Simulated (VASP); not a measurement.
# CdIn (P-6m2) in VASP: notebook, part 3 of 7

VASP 6.6.1. The steps go on from the part before.

### 28 Equation of state, PBEsol, 23.90 Å³/atom

Contents of INCAR:

```
  PREC = Accurate
  ENCUT = 250
  EDIFF = 1E-6
  ISMEAR = -1
  SIGMA = 0.2
  LREAL = False
  LASPH = True
  NELM = 100
  ALGO = Normal
  ISIF = 2
  LWAVE = False
  LCHARG = False
  GGA = PS
  ADDGRID = False
```

Contents of KPOINTS:

```
regular mesh
0
Gamma
  13 13 6
```

Contents of POSCAR:

```
CdIn
1.0
    3.1083942900      0.0000000000      0.0000000000
   -1.5541971450      2.6919484201      0.0000000000
    0.0000000000      0.0000000000      5.7135424890
In Cd
1 1
Direct
    0.6666666667      0.3333333333      0.0000000000
    0.0000000000      0.0000000000      0.5000000000
```

Started as:

```
$ cat potpaw_PBE.64/In/POTCAR potpaw_PBE.64/Cd/POTCAR > POTCAR
$ mpirun -np 1 vasp_std > vasp.out
```

Run time: 7 s. Hardware: 1 thread of Intel Xeon Platinum 8488C (Sapphire Rapids), shared host; peak memory 0.13 GiB.

The run converged, but a check on its numbers failed (symmetry, net force, bounds or a known fault of this set-up), so they aren't taken as properties of the crystal.

Caveat: the cutoff lies under the usual one of these potentials, so the numbers hold a large basis-set error; the PAW data sets were made with another functional, which shifts forces and pressure a little.

### 29 Equation of state, PBEsol, 25.38 Å³/atom

INCAR is that of step 28.

KPOINTS is that of step 28.

Contents of POSCAR:

```
CdIn
1.0
    3.1712070574      0.0000000000      0.0000000000
   -1.5856035288      2.7463458724      0.0000000000
    0.0000000000      0.0000000000      5.8289986964
In Cd
1 1
Direct
    0.6666666667      0.3333333333      0.0000000000
    0.0000000000      0.0000000000      0.5000000000
```

Started as:

```
$ cat potpaw_PBE.64/In/POTCAR potpaw_PBE.64/Cd/POTCAR > POTCAR
$ mpirun -np 1 vasp_std > vasp.out
```

It took 6.6 s on 1 thread of Intel Xeon Platinum 8488C (Sapphire Rapids), shared host; peak memory 0.13 GiB.

The run converged, but a check on its numbers failed (symmetry, net force, bounds or a known fault of this set-up), so they aren't taken as properties of the crystal.

Caveat: the cutoff lies under the usual one of these potentials, so the numbers hold a large basis-set error; the PAW data sets were made with another functional, which shifts forces and pressure a little.

### 30 Equation of state, PBEsol, 23.90 Å³/atom

INCAR: that of step 29 with these lines changed.

```diff
@@ -1,3 +1,3 @@
   PREC = Accurate
-  ENCUT = 250
+  ENCUT = 300
   EDIFF = 1E-6
```

KPOINTS is that of step 29.

Contents of POSCAR:

```
CdIn
1.0
    3.1083942900      0.0000000000      0.0000000000
   -1.5541971450      2.6919484201      0.0000000000
    0.0000000000      0.0000000000      5.7135424890
In Cd
1 1
Direct
    0.6666666667      0.3333333333      0.0000000000
    0.0000000000      0.0000000000      0.5000000000
```

Potentials or basis: VASP PAW PBE potentials, release 64 (In, Cd).

Started as:

```
$ cat potpaw_PBE.64/In/POTCAR potpaw_PBE.64/Cd/POTCAR > POTCAR
$ mpirun -np 1 vasp_std > vasp.out
```

Run time: 9.4 s. Hardware: 1 thread of Intel Xeon Platinum 8488C (Sapphire Rapids), shared host; peak memory 0.14 GiB.

The run converged, but some of its settings lie outside the range that counts as converged, so its numbers aren't taken as properties of the crystal.

Results:

```yaml
Free_energy: -4.1076 eV
Band_gap_on_the_k_mesh: none (metal or under the smearing width)
```

Caveat: the cutoff is under 1.25 times the usual one of these potentials, so pressure, stress and relaxed cells hold a basis-set (Pulay) error; the PAW data sets were made with another functional, which shifts forces and pressure a little.

### 31 Equation of state, PBEsol, 25.38 Å³/atom

INCAR is that of step 30.

KPOINTS is that of step 30.

Contents of POSCAR:

```
CdIn
1.0
    3.1712070574      0.0000000000      0.0000000000
   -1.5856035288      2.7463458724      0.0000000000
    0.0000000000      0.0000000000      5.8289986964
In Cd
1 1
Direct
    0.6666666667      0.3333333333      0.0000000000
    0.0000000000      0.0000000000      0.5000000000
```

Started as:

```
$ cat potpaw_PBE.64/In/POTCAR potpaw_PBE.64/Cd/POTCAR > POTCAR
$ mpirun -np 1 vasp_std > vasp.out
```

Wall time 10 s (1 thread of Intel Xeon Platinum 8488C (Sapphire Rapids), shared host); peak memory 0.16 GiB.

These settings aren't checked as converged: the numbers below hold their error.

What came out:

| Quantity | Value |
| --- | --- |
| Free energy | -4.0899 eV |
| Band gap on the k mesh | none (metal or under the smearing width) |

Caveat: the cutoff is under 1.25 times the usual one of these potentials, so pressure, stress and relaxed cells hold a basis-set (Pulay) error; the PAW data sets were made with another functional, which shifts forces and pressure a little.

### 32 Equation of state, PBEsol, 23.90 Å³/atom

INCAR: that of step 31 with these lines changed.

```diff
@@ -1,3 +1,3 @@
   PREC = Accurate
-  ENCUT = 300
+  ENCUT = 350
   EDIFF = 1E-6
```

KPOINTS is that of step 31.

Contents of POSCAR:

```
CdIn
1.0
    3.1083942900      0.0000000000      0.0000000000
   -1.5541971450      2.6919484201      0.0000000000
    0.0000000000      0.0000000000      5.7135424890
In Cd
1 1
Direct
    0.6666666667      0.3333333333      0.0000000000
    0.0000000000      0.0000000000      0.5000000000
```

Started as:

```
$ cat potpaw_PBE.64/In/POTCAR potpaw_PBE.64/Cd/POTCAR > POTCAR
$ mpirun -np 1 vasp_std > vasp.out
```

It took 11 s on 1 thread of Intel Xeon Platinum 8488C (Sapphire Rapids), shared host; peak memory 0.17 GiB.

These settings aren't checked as converged: the numbers below hold their error.

Results:

| Quantity | Value |
| --- | --- |
| Free energy | -4.1051 eV |
| Pressure | -0.1 GPa |
| Band gap on the k mesh | none (metal or under the smearing width) |

Caveat: the PAW data sets were made with another functional, which shifts forces and pressure a little.

### 33 Equation of state, PBEsol, 25.38 Å³/atom

INCAR is that of step 32.

KPOINTS is that of step 32.

Contents of POSCAR:

```
CdIn
1.0
    3.1712070574      0.0000000000      0.0000000000
   -1.5856035288      2.7463458724      0.0000000000
    0.0000000000      0.0000000000      5.8289986964
In Cd
1 1
Direct
    0.6666666667      0.3333333333      0.0000000000
    0.0000000000      0.0000000000      0.5000000000
```

Potentials or basis: VASP PAW PBE potentials, release 64 (In, Cd).

Started as:

```
$ cat potpaw_PBE.64/In/POTCAR potpaw_PBE.64/Cd/POTCAR > POTCAR
$ mpirun -np 1 vasp_std > vasp.out
```

It took 12 s on 1 thread of Intel Xeon Platinum 8488C (Sapphire Rapids), shared host; peak memory 0.16 GiB.

These settings aren't checked as converged: the numbers below hold their error.

What came out:

```yaml
Free_energy: -4.0874 eV
Pressure: -2.4 GPa
Band_gap_on_the_k_mesh: none (metal or under the smearing width)
```

Caveat: the PAW data sets were made with another functional, which shifts forces and pressure a little.

### 34 Equation of state, PBEsol, 23.90 Å³/atom

INCAR: that of step 33 with these lines changed.

```diff
@@ -1,3 +1,3 @@
   PREC = Accurate
-  ENCUT = 350
+  ENCUT = 400
   EDIFF = 1E-6
```

KPOINTS is that of step 33.

Contents of POSCAR:

```
CdIn
1.0
    3.1083942900      0.0000000000      0.0000000000
   -1.5541971450      2.6919484201      0.0000000000
    0.0000000000      0.0000000000      5.7135424890
In Cd
1 1
Direct
    0.6666666667      0.3333333333      0.0000000000
    0.0000000000      0.0000000000      0.5000000000
```

Started as:

```
$ cat potpaw_PBE.64/In/POTCAR potpaw_PBE.64/Cd/POTCAR > POTCAR
$ mpirun -np 1 vasp_std > vasp.out
```

It took 13 s on 1 thread of Intel Xeon Platinum 8488C (Sapphire Rapids), shared host; peak memory 0.17 GiB.

The run converged, but some of its settings lie outside the range that counts as converged, so its numbers aren't taken as properties of the crystal.

Results:

| Item | Value |
| --- | --- |
| Free energy | -4.1039 eV |
| Pressure | -0.1 GPa |
| Band gap on the k mesh | none (metal or under the smearing width) |

Caveat: the PAW data sets were made with another functional, which shifts forces and pressure a little.

### 35 Equation of state, PBEsol, 25.38 Å³/atom

INCAR is that of step 34.

KPOINTS is that of step 34.

Contents of POSCAR:

```
CdIn
1.0
    3.1712070574      0.0000000000      0.0000000000
   -1.5856035288      2.7463458724      0.0000000000
    0.0000000000      0.0000000000      5.8289986964
In Cd
1 1
Direct
    0.6666666667      0.3333333333      0.0000000000
    0.0000000000      0.0000000000      0.5000000000
```

Started as:

```
$ cat potpaw_PBE.64/In/POTCAR potpaw_PBE.64/Cd/POTCAR > POTCAR
$ mpirun -np 1 vasp_std > vasp.out
```

Wall time 13 s (1 thread of Intel Xeon Platinum 8488C (Sapphire Rapids), shared host); peak memory 0.19 GiB.

These settings aren't checked as converged: the numbers below hold their error.

Results:

- Free energy: -4.0861 eV
- Pressure: -2.4 GPa
- Band gap on the k mesh: none (metal or under the smearing width)

Caveat: the PAW data sets were made with another functional, which shifts forces and pressure a little.

### 36 Equation of state, PBEsol, 23.90 Å³/atom

INCAR: that of step 35 with these lines changed.

```diff
@@ -4,3 +4,3 @@
   ISMEAR = -1
-  SIGMA = 0.2
+  SIGMA = 0.4
   LREAL = False
```

KPOINTS is that of step 35.

Contents of POSCAR:

```
CdIn
1.0
    3.1083942900      0.0000000000      0.0000000000
   -1.5541971450      2.6919484201      0.0000000000
    0.0000000000      0.0000000000      5.7135424890
In Cd
1 1
Direct
    0.6666666667      0.3333333333      0.0000000000
    0.0000000000      0.0000000000      0.5000000000
```

Potentials or basis: VASP PAW PBE potentials, release 64 (In, Cd).

Started as:

```
$ cat potpaw_PBE.64/In/POTCAR potpaw_PBE.64/Cd/POTCAR > POTCAR
$ mpirun -np 1 vasp_std > vasp.out
```

It took 13 s on 1 thread of Intel Xeon Platinum 8488C (Sapphire Rapids), shared host; peak memory 0.17 GiB.

These settings aren't checked as converged: the numbers below hold their error.

What came out:

| Item | Value |
| --- | --- |
| Free energy | -4.2680 eV |
| Pressure | 0.3 GPa |
| Band gap on the k mesh | none (metal or under the smearing width) |

Caveat: the PAW data sets were made with another functional, which shifts forces and pressure a little.

### 37 Equation of state, PBEsol, 25.38 Å³/atom

INCAR is that of step 36.

KPOINTS is that of step 36.

Contents of POSCAR:

```
CdIn
1.0
    3.1712070574      0.0000000000      0.0000000000
   -1.5856035288      2.7463458724      0.0000000000
    0.0000000000      0.0000000000      5.8289986964
In Cd
1 1
Direct
    0.6666666667      0.3333333333      0.0000000000
    0.0000000000      0.0000000000      0.5000000000
```

Started as:

```
$ cat potpaw_PBE.64/In/POTCAR potpaw_PBE.64/Cd/POTCAR > POTCAR
$ mpirun -np 1 vasp_std > vasp.out
```

Wall time 13 s (1 thread of Intel Xeon Platinum 8488C (Sapphire Rapids), shared host); peak memory 0.19 GiB.

These settings aren't checked as converged: the numbers below hold their error.

What came out:

```yaml
Free_energy: -4.2566 eV
Pressure: -2.1 GPa
Band_gap_on_the_k_mesh: none (metal or under the smearing width)
```

Caveat: the PAW data sets were made with another functional, which shifts forces and pressure a little.

### 38 Equation of state, PBEsol, 23.90 Å³/atom

INCAR: that of step 37 with these lines changed.

```diff
@@ -4,3 +4,3 @@
   ISMEAR = -1
-  SIGMA = 0.4
+  SIGMA = 0.1
   LREAL = False
```

KPOINTS is that of step 37.

Contents of POSCAR:

```
CdIn
1.0
    3.1083942900      0.0000000000      0.0000000000
   -1.5541971450      2.6919484201      0.0000000000
    0.0000000000      0.0000000000      5.7135424890
In Cd
1 1
Direct
    0.6666666667      0.3333333333      0.0000000000
    0.0000000000      0.0000000000      0.5000000000
```

Started as:

```
$ cat potpaw_PBE.64/In/POTCAR potpaw_PBE.64/Cd/POTCAR > POTCAR
$ mpirun -np 1 vasp_std > vasp.out
```

Run time: 13 s. Hardware: 1 thread of Intel Xeon Platinum 8488C (Sapphire Rapids), shared host; peak memory 0.17 GiB.

These settings aren't checked as converged: the numbers below hold their error.

What came out:

```yaml
Free_energy: -4.0598 eV
Pressure: -0.2 GPa
Band_gap_on_the_k_mesh: none (metal or under the smearing width)
```

Caveat: the PAW data sets were made with another functional, which shifts forces and pressure a little.

### 39 Equation of state, PBEsol, 25.38 Å³/atom

INCAR is that of step 38.

KPOINTS is that of step 38.

Contents of POSCAR:

```
CdIn
1.0
    3.1712070574      0.0000000000      0.0000000000
   -1.5856035288      2.7463458724      0.0000000000
    0.0000000000      0.0000000000      5.8289986964
In Cd
1 1
Direct
    0.6666666667      0.3333333333      0.0000000000
    0.0000000000      0.0000000000      0.5000000000
```

Potentials or basis: VASP PAW PBE potentials, release 64 (In, Cd).

Started as:

```
$ cat potpaw_PBE.64/In/POTCAR potpaw_PBE.64/Cd/POTCAR > POTCAR
$ mpirun -np 1 vasp_std > vasp.out
```

It took 13 s on 1 thread of Intel Xeon Platinum 8488C (Sapphire Rapids), shared host; peak memory 0.18 GiB.

These settings aren't checked as converged: the numbers below hold their error.

What came out:

| Quantity | Value |
| --- | --- |
| Free energy | -4.0403 eV |
| Pressure | -2.5 GPa |
| Band gap on the k mesh | none (metal or under the smearing width) |

Caveat: the PAW data sets were made with another functional, which shifts forces and pressure a little.

### 40 Equation of state, PBEsol, 23.90 Å³/atom

INCAR: that of step 39 with these lines changed.

```diff
@@ -4,3 +4,3 @@
   ISMEAR = -1
-  SIGMA = 0.1
+  SIGMA = 0.05
   LREAL = False
```

KPOINTS is that of step 39.

Contents of POSCAR:

```
CdIn
1.0
    3.1083942900      0.0000000000      0.0000000000
   -1.5541971450      2.6919484201      0.0000000000
    0.0000000000      0.0000000000      5.7135424890
In Cd
1 1
Direct
    0.6666666667      0.3333333333      0.0000000000
    0.0000000000      0.0000000000      0.5000000000
```

Started as:

```
$ cat potpaw_PBE.64/In/POTCAR potpaw_PBE.64/Cd/POTCAR > POTCAR
$ mpirun -np 1 vasp_std > vasp.out
```

It took 13 s on 1 thread of Intel Xeon Platinum 8488C (Sapphire Rapids), shared host; peak memory 0.17 GiB.

These settings aren't checked as converged: the numbers below hold their error.

What came out:

```yaml
Free_energy: -4.0470 eV
Pressure: -0.2 GPa
Band_gap_on_the_k_mesh: none (metal or under the smearing width)
```

Caveat: the PAW data sets were made with another functional, which shifts forces and pressure a little.

### 41 Equation of state, PBEsol, 25.38 Å³/atom

INCAR is that of step 40.

KPOINTS is that of step 40.

Contents of POSCAR:

```
CdIn
1.0
    3.1712070574      0.0000000000      0.0000000000
   -1.5856035288      2.7463458724      0.0000000000
    0.0000000000      0.0000000000      5.8289986964
In Cd
1 1
Direct
    0.6666666667      0.3333333333      0.0000000000
    0.0000000000      0.0000000000      0.5000000000
```

Started as:

```
$ cat potpaw_PBE.64/In/POTCAR potpaw_PBE.64/Cd/POTCAR > POTCAR
$ mpirun -np 1 vasp_std > vasp.out
```

Run time: 13 s. Hardware: 1 thread of Intel Xeon Platinum 8488C (Sapphire Rapids), shared host; peak memory 0.19 GiB.

The run converged, but some of its settings lie outside the range that counts as converged, so its numbers aren't taken as properties of the crystal.

What came out:

| Quantity | Value |
| --- | --- |
| Free energy | -4.0270 eV |
| Pressure | -2.6 GPa |
| Band gap on the k mesh | none (metal or under the smearing width) |

Caveat: the PAW data sets were made with another functional, which shifts forces and pressure a little.

### 42 Equation of state, PBEsol, 23.90 Å³/atom

INCAR: that of step 41 with these lines changed.

```diff
@@ -4,3 +4,3 @@
   ISMEAR = -1
-  SIGMA = 0.05
+  SIGMA = 0.02
   LREAL = False
```

KPOINTS is that of step 41.

Contents of POSCAR:

```
CdIn
1.0
    3.1083942900      0.0000000000      0.0000000000
   -1.5541971450      2.6919484201      0.0000000000
    0.0000000000      0.0000000000      5.7135424890
In Cd
1 1
Direct
    0.6666666667      0.3333333333      0.0000000000
    0.0000000000      0.0000000000      0.5000000000
```

Potentials or basis: VASP PAW PBE potentials, release 64 (In, Cd).

Started as:

```
$ cat potpaw_PBE.64/In/POTCAR potpaw_PBE.64/Cd/POTCAR > POTCAR
$ mpirun -np 1 vasp_std > vasp.out
```

It took 13 s on 1 thread of Intel Xeon Platinum 8488C (Sapphire Rapids), shared host; peak memory 0.17 GiB.

These settings aren't checked as converged: the numbers below hold their error.

Results:

```yaml
Free_energy: -4.0423 eV
Pressure: -0.2 GPa
Band_gap_on_the_k_mesh: none (metal or under the smearing width)
```

Caveat: the PAW data sets were made with another functional, which shifts forces and pressure a little.

### 43 Equation of state, PBEsol, 25.38 Å³/atom

INCAR is that of step 42.

KPOINTS is that of step 42.

Contents of POSCAR:

```
CdIn
1.0
    3.1712070574      0.0000000000      0.0000000000
   -1.5856035288      2.7463458724      0.0000000000
    0.0000000000      0.0000000000      5.8289986964
In Cd
1 1
Direct
    0.6666666667      0.3333333333      0.0000000000
    0.0000000000      0.0000000000      0.5000000000
```

Started as:

```
$ cat potpaw_PBE.64/In/POTCAR potpaw_PBE.64/Cd/POTCAR > POTCAR
$ mpirun -np 1 vasp_std > vasp.out
```

It took 13 s on 1 thread of Intel Xeon Platinum 8488C (Sapphire Rapids), shared host; peak memory 0.19 GiB.

These settings aren't checked as converged: the numbers below hold their error.

What came out:

* Free energy: -4.0225 eV
* Pressure: -2.6 GPa
* Band gap on the k mesh: none (metal or under the smearing width)

Caveat: the PAW data sets were made with another functional, which shifts forces and pressure a little.

### 44 Equation of state, PBEsol, 23.90 Å³/atom

INCAR: that of step 43 with these lines changed.

```diff
@@ -1,2 +1,2 @@
-  PREC = Accurate
+  PREC = Low
   ENCUT = 400
@@ -4,3 +4,3 @@
   ISMEAR = -1
-  SIGMA = 0.02
+  SIGMA = 0.2
   LREAL = False
```

KPOINTS is that of step 43.

Contents of POSCAR:

```
CdIn
1.0
    3.1083942900      0.0000000000      0.0000000000
   -1.5541971450      2.6919484201      0.0000000000
    0.0000000000      0.0000000000      5.7135424890
In Cd
1 1
Direct
    0.6666666667      0.3333333333      0.0000000000
    0.0000000000      0.0000000000      0.5000000000
```

Started as:

```
$ cat potpaw_PBE.64/In/POTCAR potpaw_PBE.64/Cd/POTCAR > POTCAR
$ mpirun -np 1 vasp_std > vasp.out
```

It took 8 s on 1 thread of Intel Xeon Platinum 8488C (Sapphire Rapids), shared host; peak memory 0.13 GiB.

These settings aren't checked as converged: the numbers below hold their error.

Results:

```
Free energy            : -4.1063 eV
Pressure               : 0.0 GPa
Band gap on the k mesh : none (metal or under the smearing width)
```

Caveat: the PAW data sets were made with another functional, which shifts forces and pressure a little.

### 45 Equation of state, PBEsol, 25.38 Å³/atom

INCAR is that of step 44.

KPOINTS is that of step 44.

Contents of POSCAR:

```
CdIn
1.0
    3.1712070574      0.0000000000      0.0000000000
   -1.5856035288      2.7463458724      0.0000000000
    0.0000000000      0.0000000000      5.8289986964
In Cd
1 1
Direct
    0.6666666667      0.3333333333      0.0000000000
    0.0000000000      0.0000000000      0.5000000000
```

Potentials or basis: VASP PAW PBE potentials, release 64 (In, Cd).

Started as:

```
$ cat potpaw_PBE.64/In/POTCAR potpaw_PBE.64/Cd/POTCAR > POTCAR
$ mpirun -np 1 vasp_std > vasp.out
```

Run time: 7.9 s. Hardware: 1 thread of Intel Xeon Platinum 8488C (Sapphire Rapids), shared host; peak memory 0.14 GiB.

These settings aren't checked as converged: the numbers below hold their error.

What came out:

- Free energy: -4.0906 eV
- Pressure: -2.4 GPa
- Band gap on the k mesh: none (metal or under the smearing width)

Caveat: the PAW data sets were made with another functional, which shifts forces and pressure a little.

### 46 Equation of state, PBEsol, 23.90 Å³/atom

INCAR: that of step 45 with these lines changed.

```diff
@@ -1,2 +1,2 @@
-  PREC = Low
+  PREC = Normal
   ENCUT = 400
```

KPOINTS is that of step 45.

Contents of POSCAR:

```
CdIn
1.0
    3.1083942900      0.0000000000      0.0000000000
   -1.5541971450      2.6919484201      0.0000000000
    0.0000000000      0.0000000000      5.7135424890
In Cd
1 1
Direct
    0.6666666667      0.3333333333      0.0000000000
    0.0000000000      0.0000000000      0.5000000000
```

Started as:

```
$ cat potpaw_PBE.64/In/POTCAR potpaw_PBE.64/Cd/POTCAR > POTCAR
$ mpirun -np 1 vasp_std > vasp.out
```

Wall time 7.7 s (1 thread of Intel Xeon Platinum 8488C (Sapphire Rapids), shared host); peak memory 0.15 GiB.

These settings aren't checked as converged: the numbers below hold their error.

What came out:

* Free energy: -4.1039 eV
* Pressure: -0.1 GPa
* Band gap on the k mesh: none (metal or under the smearing width)

Caveat: the PAW data sets were made with another functional, which shifts forces and pressure a little.

### 47 Equation of state, PBEsol, 25.38 Å³/atom

INCAR is that of step 46.

KPOINTS is that of step 46.

Contents of POSCAR:

```
CdIn
1.0
    3.1712070574      0.0000000000      0.0000000000
   -1.5856035288      2.7463458724      0.0000000000
    0.0000000000      0.0000000000      5.8289986964
In Cd
1 1
Direct
    0.6666666667      0.3333333333      0.0000000000
    0.0000000000      0.0000000000      0.5000000000
```

Started as:

```
$ cat potpaw_PBE.64/In/POTCAR potpaw_PBE.64/Cd/POTCAR > POTCAR
$ mpirun -np 1 vasp_std > vasp.out
```

It took 8.1 s on 1 thread of Intel Xeon Platinum 8488C (Sapphire Rapids), shared host; peak memory 0.15 GiB.

The run converged, but some of its settings lie outside the range that counts as converged, so its numbers aren't taken as properties of the crystal.

Results:

- Free energy: -4.0862 eV
- Pressure: -2.4 GPa
- Band gap on the k mesh: none (metal or under the smearing width)

Caveat: the PAW data sets were made with another functional, which shifts forces and pressure a little.

[end of part 3 of 7]
